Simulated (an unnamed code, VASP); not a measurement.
## Si (Silicon) in two plane-wave programs

Aim: how closely do two programs agree when they are given the same cell, functional and k mesh? The cell is taken from a series of runs on this material, whose earlier steps may have relaxed, scaled, displaced or heated it; both programs get it as it stands.

Program: the unnamed code. Level of theory: plane waves, with VASP 6.6.1 beside it; PBE0. Results are calculated unless marked as measured.

**1. Set-up**

The structure is cubic, space group Fd-3m (No. 227). Conventional cell: a = 5.431 Å, b = 5.431 Å, c = 5.431 Å, α = 90.00°, β = 90.00°, γ = 90.00°. Nearest to Si lie 4 Si at 2.35 Å.

Structure file:

```cif
data_structure
_symmetry_space_group_name_H-M 'P 1'
_symmetry_Int_Tables_number 1
_cell_length_a 3.8403
_cell_length_b 3.8403
_cell_length_c 3.8403
_cell_angle_alpha 60.000
_cell_angle_beta 60.000
_cell_angle_gamma 60.000
_cell_volume 40.05
loop_
_atom_site_label
_atom_site_type_symbol
_atom_site_fract_x
_atom_site_fract_y
_atom_site_fract_z
_atom_site_occupancy
Si1 Si 0.00000 0.00000 0.00000 1
Si2 Si 0.25000 0.25000 0.25000 1
```

**2. VASP: single point, PBE0**

With cell and atoms fixed, the geometry can't cause a difference; cores, projectors, grids and the points listed under the comparison can.

Lines of VASP's logs that name or quote its potential files are left out.

The run reads the wave functions of an earlier VASP run, which isn't shown here.

File INCAR:

```
SYSTEM = Si
PREC = Accurate
ENCUT = 400
EDIFF = 1E-06
NELM = 100
ISMEAR = 0
SIGMA = 0.02
LREAL = .FALSE.
ALGO = Normal
LHFCALC = .TRUE.
AEXX = 0.25
GGA = PE
LASPH = .TRUE.
NBANDS = 10
PRECFOCK = Fast
LORBIT = 11
LWAVE = .FALSE.
LCHARG = .FALSE.
KPAR = 8
ISIF = 2
```

File POSCAR:

```
Si
1.0
    0.0000000000      2.7154800000      2.7154800000
    2.7154800000      0.0000000000      2.7154800000
    2.7154800000      2.7154800000      0.0000000000
Si
2
Direct
    0.0000000000      0.0000000000      0.0000000000
    0.2500000000      0.2500000000      0.2500000000
```

File KPOINTS:

```
Automatic mesh
0
Gamma
6 6 6
0 0 0
```

Potentials, in the order of the species: Si (PBE family, release 64).

Launch:

```
> mpirun -np 8 vasp_std
```

Numbers of over 12 decimals in the logs are rounded to 6 here.

What it wrote:

```text
[banner, memory and clock lines left out]
running    8 mpi-ranks, on    1 nodes
 distrk:  each k-point on    1 cores,    8 groups
 distr:  one band on    1 cores,    1 groups

 POSCAR found type information on POSCAR Si
 POSCAR found :  1 types and       2 ions
|                                                                             |
|           W    W    AA    RRRRR   N    N  II  N    N   GGGG   !!!           |
|           W    W   A  A   R    R  NN   N  II  NN   N  G    G  !!!           |
|           W    W  A    A  R    R  N N  N  II  N N  N  G       !!!           |
|           W WW W  AAAAAA  RRRRR   N  N N  II  N  N N  G  GGG   !            |
|           WW  WW  A    A  R   R   N   NN  II  N   NN  G    G                |
|           W    W  A    A  R    R  N    N  II  N    N   GGGG   !!!           |
|                                                                             |
|     For optimal performance we recommend to set                             |
|       NCORE = 2 up to number-of-cores-per-socket                            |
|     NCORE specifies how many cores store one orbital (NPAR=cpu/NCORE).      |
|     This setting can greatly improve the performance of VASP for DFT.       |
|     The default, NCORE=1 might be grossly inefficient on modern             |
|     multi-core architectures or massively parallel machines. Do your        |
|     Unfortunately you need to use the default for GW and RPA                |
|     calculations (for HF NCORE is supported but not extensively tested      |
|     yet).                                                                   |
|                                                                             |

 LDA part: xc-table for (Slater+PW92), standard interpolation
 found WAVECAR, reading the header
 POSCAR, INCAR and KPOINTS ok, starting setup
 FFT: planning ... GRIDC
 FFT: planning ... GRID_SOFT
 FFT: planning ... GRID
 reading WAVECAR
 the WAVECAR file was read successfully
 initial charge from wavefunction
 entering main loop
       N       E                     dE             d eps       ncg     rms          rms(c)
DAV:   1    -0.135610610635E+02   -0.13561E+02   -0.41903E-01   330   0.400E+00    0.343E+00
DAV:   2    -0.135653227541E+02   -0.42617E-02   -0.98813E-03   364   0.680E-01    0.227E+00
DAV:   3    -0.135649260777E+02    0.39668E-03   -0.59151E-04   348   0.141E-01    0.134E+00
DAV:   4    -0.135647256368E+02    0.20044E-03   -0.48133E-05   352   0.453E-02    0.774E-01
DAV:   5    -0.135646527171E+02    0.72920E-04   -0.17021E-05   344   0.261E-02    0.443E-01
DAV:   6    -0.135646277781E+02    0.24939E-04   -0.68630E-06   342   0.162E-02    0.253E-01
DAV:   7    -0.135646194983E+02    0.82798E-05   -0.25642E-06   306   0.973E-03    0.144E-01
DAV:   8    -0.135646168388E+02    0.26595E-05   -0.86705E-07   160   0.571E-03    0.825E-02
DAV:   9    -0.135646160430E+02    0.79577E-06   -0.37038E-07   160   0.389E-03
   1 F= -.13564616E+02 E0= -.13564616E+02  d E =-.509441E-16
```

From OUTCAR (step 2):

```text
ion  position               nearest neighbor table
   1  0.000  0.000  0.000-   2 2.35   2 2.35   2 2.35   2 2.35
   2  0.250  0.250  0.250-   1 2.35   1 2.35   1 2.35   1 2.35

  LATTYP: Found a face centered cubic cell.
 ALAT       =     5.4309600000

 Subroutine GETGRP returns: Found 48 space group operations
 (whereof 24 operations were pure point group operations)

The static configuration has the point symmetry T_d .
 The point group associated with its full space group is O_h .

 Found     16 irreducible k-points:

   k-points           NKPTS =     16   k-points in BZ     NKDIM =    216   number of bands    NBANDS=     10

   dimension x,y,z NGX =    28 NGY =   28 NGZ =   28
   dimension x,y,z NGXF=    56 NGYF=   56 NGZF=   56

   ENCUT  =  400.0 eV  29.40 Ry    5.42 a.u.   6.26  6.26  6.26*2*pi/ulx,y,z

   NELECT =       8.0000    total number of electrons

 k-points in reciprocal lattice and weights: Automatic mesh
   0.00000000  0.00000000  0.00000000       0.005
   0.16666667  0.00000000  0.00000000       0.037
   0.33333333  0.00000000  0.00000000       0.037
   0.50000000  0.00000000  0.00000000       0.019
   0.16666667  0.16666667  0.00000000       0.028
   0.33333333  0.16666667  0.00000000       0.111
   0.50000000  0.16666667  0.00000000       0.111
  -0.33333333  0.16666667  0.00000000       0.111
  -0.16666667  0.16666667  0.00000000       0.056
[...]
-0.33333333  0.33333333  0.16666667       0.111
  -0.33333333  0.50000000  0.16666667       0.056

  exchange ACFDT corr.  =         0.00000000  see jH, gK, PRB 81, 115126

 average (electrostatic) potential at core
       1 -79.1159       2 -79.1159

 E-fermi :   5.2368

 k-point     1 :       0.0000    0.0000    0.0000
  band No.  band energies     occupation
      1      -8.2552      2.00000
      2       5.1296      2.00000
      3       5.1296      2.00000
      4       5.1296      2.00000
      5       9.1420      0.00000
      6       9.1420      0.00000
      7       9.1420      0.00000
      8      10.1463      0.00000
      9      14.6478      0.00000
    ...

 k-point     2 :       0.1667    0.0000    0.0000
  band No.  band energies     occupation
      1      -7.8544      2.00000
      2       2.5312      2.00000
      3       4.6503      2.00000
      4       4.6503      2.00000
      5       8.9275      0.00000
      6       9.8413      0.00000
      7       9.8413      0.00000
      8      12.2992      0.00000
      9      13.9402      0.00000
    ...

 k-point     3 :       0.3333    0.0000    0.0000
  band No.  band energies     occupation
      1      -6.7246      2.00000
      2      -0.8264      2.00000
      3       4.0269      2.00000
      4       4.0269      2.00000
      5       8.2947      0.00000
      6      10.1605      0.00000
      7      10.1605      0.00000
      8      14.7080      0.00000
      9      14.9278      0.00000
    ...

  Total       -0.0008085     -0.0008085     -0.0008085      0.0000000     -0.0000000     -0.0000000
  in kB       -0.0323473     -0.0323473     -0.0323473      0.0000000     -0.0000000     -0.0000000
  external PRESSURE =      -0.0323473 kB  Pullay stress =       0.0000000 kB

  energy-cutoff  :      400.00
  volume of cell :       40.05
      direct lattice vectors                 reciprocal lattice vectors
     0.000000000  2.715480000  2.715480000    -0.184129509  0.184129509  0.184129509
     2.715480000  0.000000000  2.715480000     0.184129509 -0.184129509  0.184129509
     2.715480000  2.715480000  0.000000000     0.184129509  0.184129509 -0.184129509

 POSITION                                       TOTAL-FORCE (eV/Angst)
 -----------------------------------------------------------------------------------
      0.00000      0.00000      0.00000         0.000000     -0.000000      0.000000
      1.35774      1.35774      1.35774        -0.000000      0.000000     -0.000000
 -----------------------------------------------------------------------------------
    total drift:                               -0.000000     -0.000000      0.000000

  FREE ENERGIE OF THE ION-ELECTRON SYSTEM (eV)
  ---------------------------------------------------
  free  energy   TOTEN  =       -13.5646160430 eV

  energy  without entropy=      -13.5646160430  energy(sigma->0) =      -13.56461604

 total charge
# of ion       s       p       d       tot
------------------------------------------
    1        0.756   0.966   0.000   1.723
    2        0.756   0.966   0.000   1.723
--------------------------------------------------
tot          1.512   1.933   0.000   3.445

[... 3 further parts left out ...]
```

The run ends at a pressure of 0.00 GPa.

**3. The unnamed code: single point, PBE0**

The unnamed code runs on its default PAW (the set named soft_2) files.

The same cell, functional, mesh and smearing now go to the unnamed code, which takes its cutoff from its data sets.

File input.yaml:

```yaml
crystal:
  lattice:
    - [0.0, 2.71548, 2.71548]
    - [2.71548, 0.0, 2.71548]
    - [2.71548, 2.71548, 0.0]
  atoms:
    - { symbol: Si, position: [0.0, 0.0, 0.0] }
    - { symbol: Si, position: [0.25, 0.25, 0.25] }
kpoints:
  mp_grid: { grid: [6, 6, 6] }
  band_path:
    path:
      - [0.0, 0.0, 0.0]
      - [0.5, 0.0, 0.5]
      - [0.625, 0.25, 0.625]
      - [0.375, 0.375, 0.75]
      - [0.5, 0.5, 0.5]
      - [0.5, 0.25, 0.75]
      - [0.4, 0.0, 0.4]
    npoints: 1
hamiltonian:
  xc: pbe0
scf:
  occupations: { method: gaussian, width: 0.02 }
  n_extra_bands: 5
output:
  eigenvalues: true
  populations: true
```

Launch:

```
> dft run input.yaml --threads 8 --pin off --max-ram 16384MiB --backend cpu --events-out ev --progress --plain --runs-dir out
```

What it wrote:

```text
scf.n_extra_bands = 5 over 4 filled bands (N_el = 8.0): the run solves 9 bands
Engine: dft, aarch64-unknown-linux-gnu
Pseudopotentials: kind: paw
Pseudopotential: Si, paw, valence charge 4, recommended cutoff 420 eV (normal), Si.paw
Functional definition: PBE0
  parameter a = 0.25
  parameter kappa = 0.804
  parameter beta = 0.066725
  exchange = (1 - a)*pbe_x(kappa = kappa, mu = beta*pi^2/3) + a*exact_x
  correlation = pbe_c(beta = beta)
Crystal: 2 atoms, lattice volume = 40.047 Å³
Basis set: ecut = 420 eV, 749 PW (Γ)
Bands: 9, of which v1, the nominal top of the filled ones, is band 4 counted from 1 (3 counted from 0)
Symmetry: 48 space group operations
Space group: Fd-3m (ITA 227), of the structure as read, at distance tolerance 3.4e-5 Å
k-points: 16 of 216
Non-local potential: Si, projectors of the file, l = 0: 2, l = 1: 2, l = 2: 2
PAW form: soft (Blöchl's): semilocal exchange-correlation on the pseudo side does not see the compensation charge
PAW frozen core: Si, regenerated for the run's functional, and the local potential with it (the file was generated under x = pbe(κ = 0.804, μ = 0.219515), c = pbe(β = 0.066725))
PAW one-centre angular grid: Si, 110 points (default); XC on 64 Gauss nodes
Initial density: superposition of atomic densities (neutral atoms: chi_scale 0, normalization atom), corrected by the library's trained network
Initial wavefunctions: pseudopotential atomic-orbital guess
Functional: x = pbe(κ = 0.804, μ = 0.219515), c = pbe(β = 0.066725), warm-up for x = 0.75 pbe(κ = 0.804, μ = 0.219515) + 0.25 exact, c = pbe(β = 0.066725)
SCF iter   1: F=—  HF=-1271.584425 eV  |F-HF|=—  |Δ(HF+E_count)|=         —  Δρ=7.18e-4  dr2=7.76e-5  ethr=1.77e-3  ⟨swp⟩=8.2  Hψ=753  notcnv=0
preconditioner: auto → none  [insulator: Δε(μ)=0.702 eV  Ē_g=10.321 eV  σ=0.020 eV  W_gap=1.00  n_scr=8 (ndim 8)  ℏωp=16.6 eV  f_vac=0.000  D(μ)=0.00/eV (n_scr^D=0)]
SCF iter   2: F=-1271.584638 eV  HF=-1271.584592 eV  |F-HF|=4.58e-5  |Δ(HF+E_count)|=   1.68e-4  Δρ=3.65e-4  dr2=1.96e-5  ethr=9.70e-7  ⟨swp⟩=4.7  Hψ=427  notcnv=0  defer=7
SCF 1 stopped early in 2 iterations: F = -1271.584638 eV  dr2 = 1.96e-5
  greatest PAW one-centre occupation: 0.633 electrons in one spin orbital (limit 2), on the Si atom at site 1 (counted from 0), in its partial waves of l = 0
Initial density: handed on by an earlier stage of this run
Initial wavefunctions: those handed on with the density
Functional: x = 0.75 pbe(κ = 0.804, μ = 0.219515) + 0.25 exact, c = pbe(β = 0.066725)
Frozen-core exchange: fock
SCF iter   1: F=—  HF=-1272.907703 eV  |F-HF|=—  |Δ(HF+E_count)|=         —  Δρ=2.85e-3  dr2=2.46e-3  ethr=2.46e-6  ⟨swp⟩=7.6  Hψ=740  notcnv=0
preconditioner: auto → none  [insulator: Δε(μ)=1.870 eV  Ē_g=12.512 eV  σ=0.020 eV  W_gap=1.00  n_scr=8 (ndim 8)  ℏωp=16.6 eV  f_vac=0.000  D(μ)=0.00/eV (n_scr^D=0)]
SCF iter   2: F=—  HF=-1272.906695 eV  |F-HF|=—  |Δ(HF+E_count)|=   1.01e-3  Δρ=1.31e-3  dr2=1.16e-3  ethr=2.46e-6  ⟨swp⟩=3.0  Hψ=294  notcnv=0
SCF iter   3: F=—  HF=-1272.910806 eV  |F-HF|=—  |Δ(HF+E_count)|=   4.11e-3  Δρ=5.75e-4  dr2=1.18e-4  ethr=2.46e-6  ⟨swp⟩=4.0  Hψ=336  notcnv=0  defer=1
SCF iter   4: F=—  HF=-1272.910898 eV  |F-HF|=—  |Δ(HF+E_count)|=   9.20e-5  Δρ=1.71e-4  dr2=1.03e-5  ethr=1.14e-6  ⟨swp⟩=2.4  Hψ=227  notcnv=0  defer=2
iter 5 solved again at ethr=2.57e-9 eV; its pass at ethr=1.22e-7 eV (dr2=2.06e-7 eV) is discarded
SCF iter   5: F=-1272.910895 eV  HF=-1272.910895 eV  |F-HF|=3.10e-8  |Δ(HF+E_count)|=   3.36e-6  Δρ=2.99e-5  dr2=7.85e-7  ethr=2.57e-9  ⟨swp⟩=3.9  Hψ=578  notcnv=0  defer=3
eigensolver tolerance schedule: the retry pair's looser diagonalisation over-reported the residual by 0.14 of it (diagonalisation noise at 0.14 of the residual, at the tolerance the schedule requests for it); recorded, not acted on — ethr = c·dr2/N_el stays at c = 1.0e-1
SCF 2 stopped early in 5 iterations: F = -1272.910895 eV  dr2 = 7.85e-7
  greatest PAW one-centre occupation: 0.635 electrons in one spin orbital (limit 2), on the Si atom at site 1 (counted from 0), in its partial waves of l = 0
hybrid outer 1: dexx = +5.323e-3 eV, tail = 2.90e-6 eV
Frozen-core exchange: fock
SCF iter   1: F=—  HF=-1272.910889 eV  |F-HF|=—  |Δ(HF+E_count)|=         —  Δρ=1.36e-5  dr2=4.06e-8  ethr=1.82e-7  ⟨swp⟩=4.8  Hψ=346  notcnv=0
preconditioner: auto → none  [insulator: Δε(μ)=1.935 eV  Ē_g=12.526 eV  σ=0.020 eV  W_gap=1.00  n_scr=8 (ndim 8)  ℏωp=16.6 eV  f_vac=0.000  D(μ)=0.00/eV (n_scr^D=0)]
SCF iter   2: F=-1272.910889 eV  HF=-1272.910889 eV  |F-HF|=1.28e-9  |Δ(HF+E_count)|=   2.82e-8  Δρ=6.73e-6  dr2=1.26e-8  ethr=4.04e-10  ⟨swp⟩=3.8  Hψ=298  notcnv=0
SCF 3 converged in 2 iterations: F = -1272.910889 eV  dr2 = 1.26e-8
hybrid outer 2: dexx = +5.785e-8 eV, tail = 2.66e-8 eV, Δε = 3.42e-4 eV (about 3.83e-5 eV left of the loop's levels)
NSCF: frozen V_eff on 7 k-points
hybrid SCF converged: 2 outer / 7 inner (+2 warm-up), last move |dexx| = 5.79e-8 eV, tail = 2.66e-8 eV
Stability not checked: this state was not tested for a lower state beside it, because the functional holds exact exchange (a hybrid, or Hartree-Fock), whose exchange loop this test does not read (fock_operator; see scf.lower_state_search)
Free energy (F): -1272.910889 eV
Frozen-core exchange: fock
Harris-Foulkes:  -1272.910889 eV  (|F-HF|=1.28e-9)
Internal energy: -1272.910889 eV  (E = F + TS)
E sigma→0 (E₀):  -1272.910889 eV
Fermi energy:    6.531238 eV
--- Per-component energies (eV) ---
  E_band       = -0.727135
  E_kinetic    = 81.060777
  E_local      = -53.850833  (includes V_loc(G=0)·N_el)
  E_nonlocal   = 50.665194
  E_hartree    = 14.995426
  E_xc         = -85.609439
  E_vxc        = -73.044672  (∫ρ·V_xc dr)
  E_exx        = -14.419696  (= α·E_x^exact, valence–valence)
  E_paw        = -1037.118236  (= ΣΔE_a)
  E_vpaw       = -6.709119  (= ΣTr[D̂ρ^β])
  E_aug_tail   = 0.000012  (compensation charges beyond the density's cutoff)
  E_ewald      = -228.520872
  E_core_change = -0.113223  (= ΣΔE_core)
  E_smearing   = -0.000000  (= −TS)
  E_closure    = -0.000000  (closes the sum)
  Σ components = -1272.910889   (vs F -1272.910889, Δ=0.00e0)
--- Band table (eV; the first three rows and the last of 16) ---
  k-point 0: bands = ["-7.8333", "5.5636", "5.5636", "5.5636", "9.5390", "9.5390", "9.5390", "10.5505", "15.0320"]
  k-point 1: bands = ["-7.4326", "2.9524", "5.0817", "5.0817", "9.3267", "10.2419", "10.2419", "12.7094", "14.3277"]
  k-point 2: bands = ["-6.3028", "-0.4086", "4.4552", "4.4552", "8.6924", "10.5607", "10.5607", "15.1127", "15.3181"]
  k-point 15: bands = ["-3.0702", "-3.0702", "1.5204", "1.5204", "9.6961", "9.6961", "14.0870", "14.0870", "18.1679"]
--- Löwdin populations: 2 sites ---
  site symbol       q [e]
     0     Si      3.9617
     1     Si      3.9617
  spilling = 0.009585 (of n_electrons = 8.000000)
```

Elapsed: 8.9 s, on 8 threads of Arm Neoverse N1, shared host; peak memory 0.76 GiB.

The column dr2 measures how far the density is from self-consistency, as an energy; F and HF (Harris–Foulkes) agree once it is small.

**4. Differences**

Known differences besides the potentials themselves: exact exchange at q = 0 is treated differently, which shows on coarse meshes; VASP keeps PBE cores, the unnamed code makes them for the functional; the cutoff is 420 eV in the unnamed code and 400 eV in VASP; VASP takes a coarser grid for exact exchange (PRECFOCK = Fast). Total energies have different zeros and are not compared.

The two programs side by side:

```tsv
quantity	unnamed code	VASP	difference
gap on the k mesh (eV)	1.935	1.972	-0.037
```

A gap on the mesh is an upper bound, since the band edges may lie between its points.

**5. Outcome**

| Item | Value |
| --- | --- |
| difference in gap on the k mesh (single point, PBE0) | -0.037 eV |

**Reading.** The difference in gap on the k mesh is -0.037 eV (single point, PBE0), within the 0.08 eV picked in this series as the mark of a large difference. How closely two codes agree says nothing of how well the functional describes the real material.

[Lines on the potential files, build, host, timing and source positions are cut from VASP's logs without a mark.]

[Logs are printed without paths, hosts, clocks, repeated set-up lines and the standing remarks that a program may print on its own settings, such as how far it seeks lower states.]

[Hosts, paths, dates, database ids (printed as entryN), source tags and the programs' standing remarks are cut or masked in the printed files.]

[VASP runs that did not converge can be left out without a line of their own.]
